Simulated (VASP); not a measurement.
# Si (Imma) in VASP: single point with LDA

Aim: the single point of Si with LDA.

All numbers are computed with VASP 6.6.1; they aren't measurements. Logs are shortened: lines on timing, memory, paths and dates and some standing lists are left out, and cuts for length are marked.

## 1. The cell of the first run

The structure is orthorhombic, space group Imma (No. 74). The conventional cell has a = 3.819 Å, b = 3.876 Å, c = 5.481 Å, α = 90.00°, β = 90.00°, γ = 90.00°. Si (site symmetry mm2) is surrounded by 4 Si at 2.36 to 2.37 Å.

## 2. Single point, LDA (biaxial strain +1%)

INCAR reads:

```
  ALGO = Normal
  EDIFF = 1E-6
  ENCUT = 520
  ISIF = 2
  ISMEAR = 0
  LASPH = True
  LCHARG = False
  LREAL = False
  LUSENCCL = False
  LWAVE = False
  NBANDS = 11
  NELM = 60
  PREC = Accurate
  SIGMA = 0.01
```

KPOINTS reads:

```
k-points
0
Gamma
  8 8 8
```

POSCAR reads:

```
Si
1.0
   -1.9379644468     -2.7406955983      1.9096931406
    1.9379644468     -2.7406955983      1.9096931406
    0.0000000000      0.0000000034      3.8193862763
Si
2
Direct
    0.2508980726      0.2508980726      0.2491019274
   -0.0008980726     -0.0008980726      0.0008980726
```

Potentials or basis: VASP PAW LDA potentials, release 64 (Si).

The run is started by

```console
$ cat potpaw_LDA.64/Si/POTCAR > POTCAR
$ mpirun -np 1 vasp_std > vasp.out
```

OUTCAR:

```text
EDIFF = 1E-6
   ENCUT = 520
   ISIF = 2
   ISMEAR = 0
   LASPH = True
   LREAL = False
   NELM = 60
   PREC = Accurate

 ion  position               nearest neighbor table
   1  0.251  0.251  0.249-   2 2.36   2 2.36   2 2.37   2 2.37
   2  0.999  0.999  0.001-   1 2.36   1 2.36   1 2.37   1 2.37

  LATTYP: Found a body centered orthorhombic cell.
 ALAT       =     3.8193862763
 B/A-ratio  =     1.0148041107
 C/A-ratio  =     1.4351497344

  Lattice vectors:

 A1 = (   1.9379644468,   2.7406955983,  -1.9096931406)
 A2 = (  -1.9379644468,   2.7406956017,   1.9096931357)
 A3 = (   1.9379644468,  -2.7406955983,   1.9096931406)

Analysis of symmetry for initial positions (statically):
=====================================================================
 Subroutine PRICEL returns:
 Original cell was already a primitive cell.

 Routine SETGRP: Setting up the symmetry group for a
 body centered orthorhombic supercell.

 Subroutine GETGRP returns: Found  8 space group operations
 (whereof  4 operations were pure point group operations)
 out of a pool of  8 trial point group operations.

The static configuration has the point symmetry C_2v.
 The point group associated with its full space group is D_2h.

Analysis of symmetry for dynamics (positions and initial velocities):
=====================================================================
 Subroutine PRICEL returns:
 Original cell was already a primitive cell.

 Routine SETGRP: Setting up the symmetry group for a
 body centered orthorhombic supercell.

 Subroutine GETGRP returns: Found  8 space group operations
 (whereof  4 operations were pure point group operations)
 out of a pool of  8 trial point group operations.

The dynamic configuration has the point symmetry C_2v.
 The point group associated with its full space group is D_2h.

 Subroutine INISYM returns: Found  8 space group operations
 (whereof  4 operations are pure point group operations),
 and found     1 'primitive' translations

----------------------------------------------------------------------------------------

                                     Primitive cell

  volume of cell :      40.5724

  direct lattice vectors                    reciprocal lattice vectors
    -1.937964447 -2.740695598  1.909693141    -0.258002669 -0.182435437  0.000000000
     1.937964447 -2.740695598  1.909693141     0.258002669 -0.182435437  0.000000000
     0.000000000  0.000000003  3.819386276     0.000000000  0.182435437  0.261822169

  length of vectors
     3.861870849  3.861870849  3.819386276     0.315987446  0.315987446  0.319113674

  position of ions in fractional coordinates (direct lattice)
     0.250898073  0.250898073  0.249101927
     0.999101927  0.999101927  0.000898073

  ion indices of the primitive-cell ions
   primitive index   ion index
                 1           1
                 2           2

----------------------------------------------------------------------------------------

 KPOINTS: k-points

Automatic generation of k-mesh.
 Grid dimensions read from file:
 generate k-points for:    8    8    8

 Generating k-lattice:

  Cartesian coordinates                     Fractional coordinates (reciprocal lattice)
    -0.032250334 -0.022804430  0.000000000     0.125000000 -0.000000000  0.000000000
     0.032250334 -0.022804430  0.000000000    -0.000000000  0.125000000  0.000000000
     0.000000000  0.022804430  0.032727771     0.000000000  0.000000000  0.125000000

  Length of vectors
     0.039498431  0.039498431  0.039889209

  Shift w.r.t. Gamma in fractional coordinates (k-lattice)
     0.000000000  0.000000000  0.000000000

 Subroutine IBZKPT returns following result:
 ===========================================

 Found     95 irreducible k-points:

 Following reciprocal coordinates:
            Coordinates               Weight
  0.000000  0.000000  0.000000      1.000000
  0.125000  0.000000  0.000000      4.000000
  0.250000  0.000000  0.000000      4.000000
  0.375000  0.000000  0.000000      4.000000
  0.500000  0.000000  0.000000      2.000000
  0.125000  0.125000  0.000000      2.000000
[... 16 lines left out ...]
  0.125000  0.000000  0.125000      4.000000
  0.250000  0.000000  0.125000      8.000000
 [... further k-points ...]
   k-points           NKPTS =     95   k-points in BZ     NKDIM =     95   number of bands    NBANDS=     11
   number of dos      NEDOS =    301   number of ions     NIONS =      2
   total plane-waves  NPLWV =  25200
   dimension x,y,z NGX =    30 NGY =   30 NGZ =   28
   dimension x,y,z NGXF=    60 NGYF=   60 NGZF=   56
   ions per type =               2
   NGX,Y,Z   is equivalent  to a cutoff of  12.91, 12.91, 12.19 a.u.
   NGXF,Y,Z  is equivalent  to a cutoff of  25.83, 25.83, 24.38 a.u.
 SYSTEM =  unknown system
   PREC   = accura    normal or accurate (medium, high low for compatibility)
   ISTART =      0    job   : 0-new  1-cont  2-samecut
   ICHARG =      2    charge: 1-file 2-atom 10-const
   ISPIN  =      1    spin polarized calculation?
   LNONCOLLINEAR =      F non collinear calculations
   LSORBIT =      F    spin-orbit coupling
   LASPH  =      T    aspherical Exc in radial PAW
   ENCUT  =  520.0 eV  38.22 Ry    6.18 a.u.   7.18  7.18  7.10*2*pi/ulx,y,z
   NELM   =     60;   NELMIN=  2; NELMDL= -5     # of ELM steps
   EDIFF  = 0.1E-05   stopping-criterion for ELM
   LREAL  =      F    real-space projection
   EDIFFG = 0.1E-04   stopping-criterion for IOM
   NSW    =      0    number of steps for IOM
   IBRION =     -1    ionic relax: 0-MD 1-quasi-New 2-CG
   NFREE  =      0    steps in history (QN), initial steepest desc. (CG)
   ISIF   =      2    stress and relaxation
   ISYM   =      2    0-nonsym 1-usesym 2-fastsym
   POTIM  = 0.5000    time-step for ionic-motion
   TEBEG  =    0.0;   TEEND  =   0.0 temperature during run
   PSTRESS=    0.0 pullay stress
   NELECT =       8.0000    total number of electrons
   NUPDOWN=      -1.0000    fix difference up-down
   EMIN   =  10.00;   EMAX   =-10.00  energy-range for DOS
   EFERMI =   0.00;   METHOD = LEGACY
   ISMEAR =     0;   SIGMA  =   0.01  broadening in eV -4-tet -1-fermi 0-gaus
   EFERMI_NEDOS =   21; number of points for ismear=-14 and -15
   IALGO  =     38    algorithm
   IMIX   =      4    mixing-type and parameters
     AMIX     =   0.40;   BMIX     =  1.00
     AMIX_MAG =   1.60;   BMIX_MAG =  1.00
  volume/ion in A,a.u.               =      20.29       136.90
  Fermi-wavevector in a.u.,A,eV,Ry     =   0.952858  1.800640 12.353247  0.907938
  Thomas-Fermi vector in A             =   2.081459
   LORBIT       =      0    0 simple, 1 ext, 2 COOP (PROOUT), +10 PAW based schemes
   GGA     = CA    functional components
   LHFCALC =     F    Hartree Fock is set to
   AEXX    =    0.0000 exact exchange contribution
   IVDW    =     0    specifies the selected vdW correction
   LEPSILON=     F    determine dielectric tensor
   LRPA    =     F    only Hartree local field effects (RPA)
 non-spin polarized calculation
 Gauss-broadening in eV      SIGMA  =   0.01
  energy-cutoff  :      520.00
  volume of cell :       40.57
 maximum number of plane-waves:      1107
 NGX is ok and might be reduce to    30
   NGX = 15   NGY = 15   NGZ = 15

 number of electron       8.0000000 magnetization

 Free energy of the ion-electron system (eV)
  ---------------------------------------------------
  ext. energy  EPLUGINS =         0.00000000
  ---------------------------------------------------
  free energy    TOTEN  =       -11.90370174 eV

  energy without entropy =      -11.90370174  energy(sigma->0) =      -11.90370174

 E-fermi :   5.8169     XC(G=0):  -9.5559

 val. band max:        5.7211037737   @ k =   0.0000   0.0000   0.0000
 cond. band min:       6.1504540504   @ k =   0.3750   0.0000   0.3750
 fundamental gap:      0.4293502768
 Fermi energy:         5.8168856880

 k-point     1 :       0.0000    0.0000    0.0000
  band No.  band energies     occupation
      1      -6.2304      2.00000
      2       5.5914      2.00000
      3       5.6021      2.00000
      4       5.7211      2.00000
      5       8.0644      0.00000
      6       8.1344      0.00000
      7       8.2314      0.00000
      8       8.7356      0.00000
      9      13.2608      0.00000
     10      13.2907      0.00000
     11      13.4263      0.00000

 k-point     2 :       0.1250    0.0000    0.0000
  band No.  band energies     occupation
      1      -6.0309      2.00000
      2       3.9728      2.00000
      3       5.3198      2.00000
      4       5.4404      2.00000
      5       8.0479      0.00000
      6       8.5586      0.00000
      7       8.6427      0.00000
      8      10.0538      0.00000
      9      12.8012      0.00000
     10      12.9424      0.00000
     11      14.0370      0.00000

 k-point     3 :       0.2500    0.0000    0.0000
  band No.  band energies     occupation
      1      -5.4491      2.00000
      2       1.6716      2.00000
      3       4.8635      2.00000
      4       4.9816      2.00000
      5       7.5780      0.00000
      6       9.0582      0.00000
      7       9.1585      0.00000
      8      12.2631      0.00000
      9      12.7484      0.00000
     10      12.8784      0.00000
     11      14.3898      0.00000

 k-point     4 :       0.3750    0.0000    0.0000
  band No.  band energies     occupation
      1      -4.5786      2.00000
      2      -0.3091      2.00000
      3       4.5456      2.00000
      4       4.6620      2.00000
      5       7.2149      0.00000
      6       9.0168      0.00000
      7       9.1300      0.00000
      8      13.3233      0.00000
      9      14.0827      0.00000
     10      14.2021      0.00000
     11      14.9979      0.00000
[... 239 lines left out ...]
 k-point    22 :       0.0000    0.0000    0.1250
  band No.  band energies     occupation
      1      -6.0261      2.00000
      2       4.0849      2.00000
      3       5.3069      2.00000
      4       5.3429      2.00000
      5       7.9688      0.00000
      6       8.4947      0.00000
      7       8.6128      0.00000
      8      10.1681      0.00000
      9      12.8092      0.00000
     10      12.8800      0.00000
     11      14.0852      0.00000

 k-point    23 :       0.1250    0.0000    0.1250
  band No.  band energies     occupation
      1      -5.9593      2.00000
      2       4.2871      2.00000
      3       4.8128      2.00000
      4       4.8519      2.00000
      5       7.5730      0.00000
      6       9.2540      0.00000
      7       9.2764      0.00000
      8       9.8232      0.00000
      9      12.1191      0.00000
     10      13.6243      0.00000
     11      14.3657      0.00000

 k-point    24 :       0.2500    0.0000    0.1250
  band No.  band energies     occupation
      1      -5.5017      2.00000
      2       2.3783      2.00000
      3       4.3139      2.00000
      4       4.4359      2.00000
      5       7.7176      0.00000
      6       9.3228      0.00000
      7      10.0365      0.00000
      8      10.3232      0.00000
      9      12.9084      0.00000
     10      13.7857      0.00000
     11      15.3852      0.00000

 [... further k-points ...]
[... 5 lines left out ...]
  --------------------------------------------------------------------------------------
  -------------------------------------------------------------------------------------
  Total       -0.8743967     -0.7811043     -0.3179749      0.0000000      0.0000000      0.0000000
  in kB      -34.5293909    -30.8453302    -12.5566325      0.0000000      0.0000000      0.0000000
  external PRESSURE =     -25.9771178 kB  Pullay stress =       0.0000000 kB

 VOLUME and BASIS-vectors are now :
 -----------------------------------------------------------------------------
  energy-cutoff  :      520.00
  volume of cell :       40.57
      direct lattice vectors                 reciprocal lattice vectors
    -1.937964447 -2.740695598  1.909693141    -0.258002669 -0.182435437  0.000000000
     1.937964447 -2.740695598  1.909693141     0.258002669 -0.182435437  0.000000000
     0.000000000  0.000000003  3.819386276     0.000000000  0.182435437  0.261822169

 POSITION                                       TOTAL-FORCE (eV/Angst)
 -----------------------------------------------------------------------------------
      0.00000     -1.37527      1.90969         0.000000     -0.000262      0.000000
      0.00000     -5.47647      3.81939         0.000000      0.000262     -0.000000
 -----------------------------------------------------------------------------------
    total drift:                                0.000000      0.000000     -0.000000

  FREE ENERGIE OF THE ION-ELECTRON SYSTEM (eV)
  ---------------------------------------------------
  free  energy   TOTEN  =       -11.9037017411 eV

  energy  without entropy=      -11.9037017411  energy(sigma->0) =      -11.90370174
```

Wall time 96 s (1 × NVIDIA H100 80GB with 1 thread of Intel Xeon Platinum 8481C at 2.70GHz (Sapphire Rapids), shared host); peak memory 1.2 GiB.

Results:

| Quantity | Value |
| --- | --- |
| Free energy | -11.9037 eV |
| Pressure | -2.6 GPa |
| Band gap on the k mesh | 0.43 eV, indirect (least direct gap 2.34 eV) |

Levels at points of the mesh, in eV from the valence-band top:
```
           k point  band 2  band 3  band 4  band 5  band 6  band 7
(0.00, 0.00, 0.00)   -0.13   -0.12    0.00    2.34    2.41    2.51
(0.50, 0.00, 0.00)   -7.03   -1.28   -1.17    1.37    3.19    3.31
(0.50, 0.50, 0.00)   -7.86   -2.96   -2.77    0.48    0.69    9.74
(0.00, 0.00, 0.50)   -7.00   -1.32   -1.29    1.22    3.18    3.18
(0.50, 0.00, 0.50)   -7.84   -2.92   -2.92    0.52    0.52    9.76
```

A k mesh can miss the band edges.
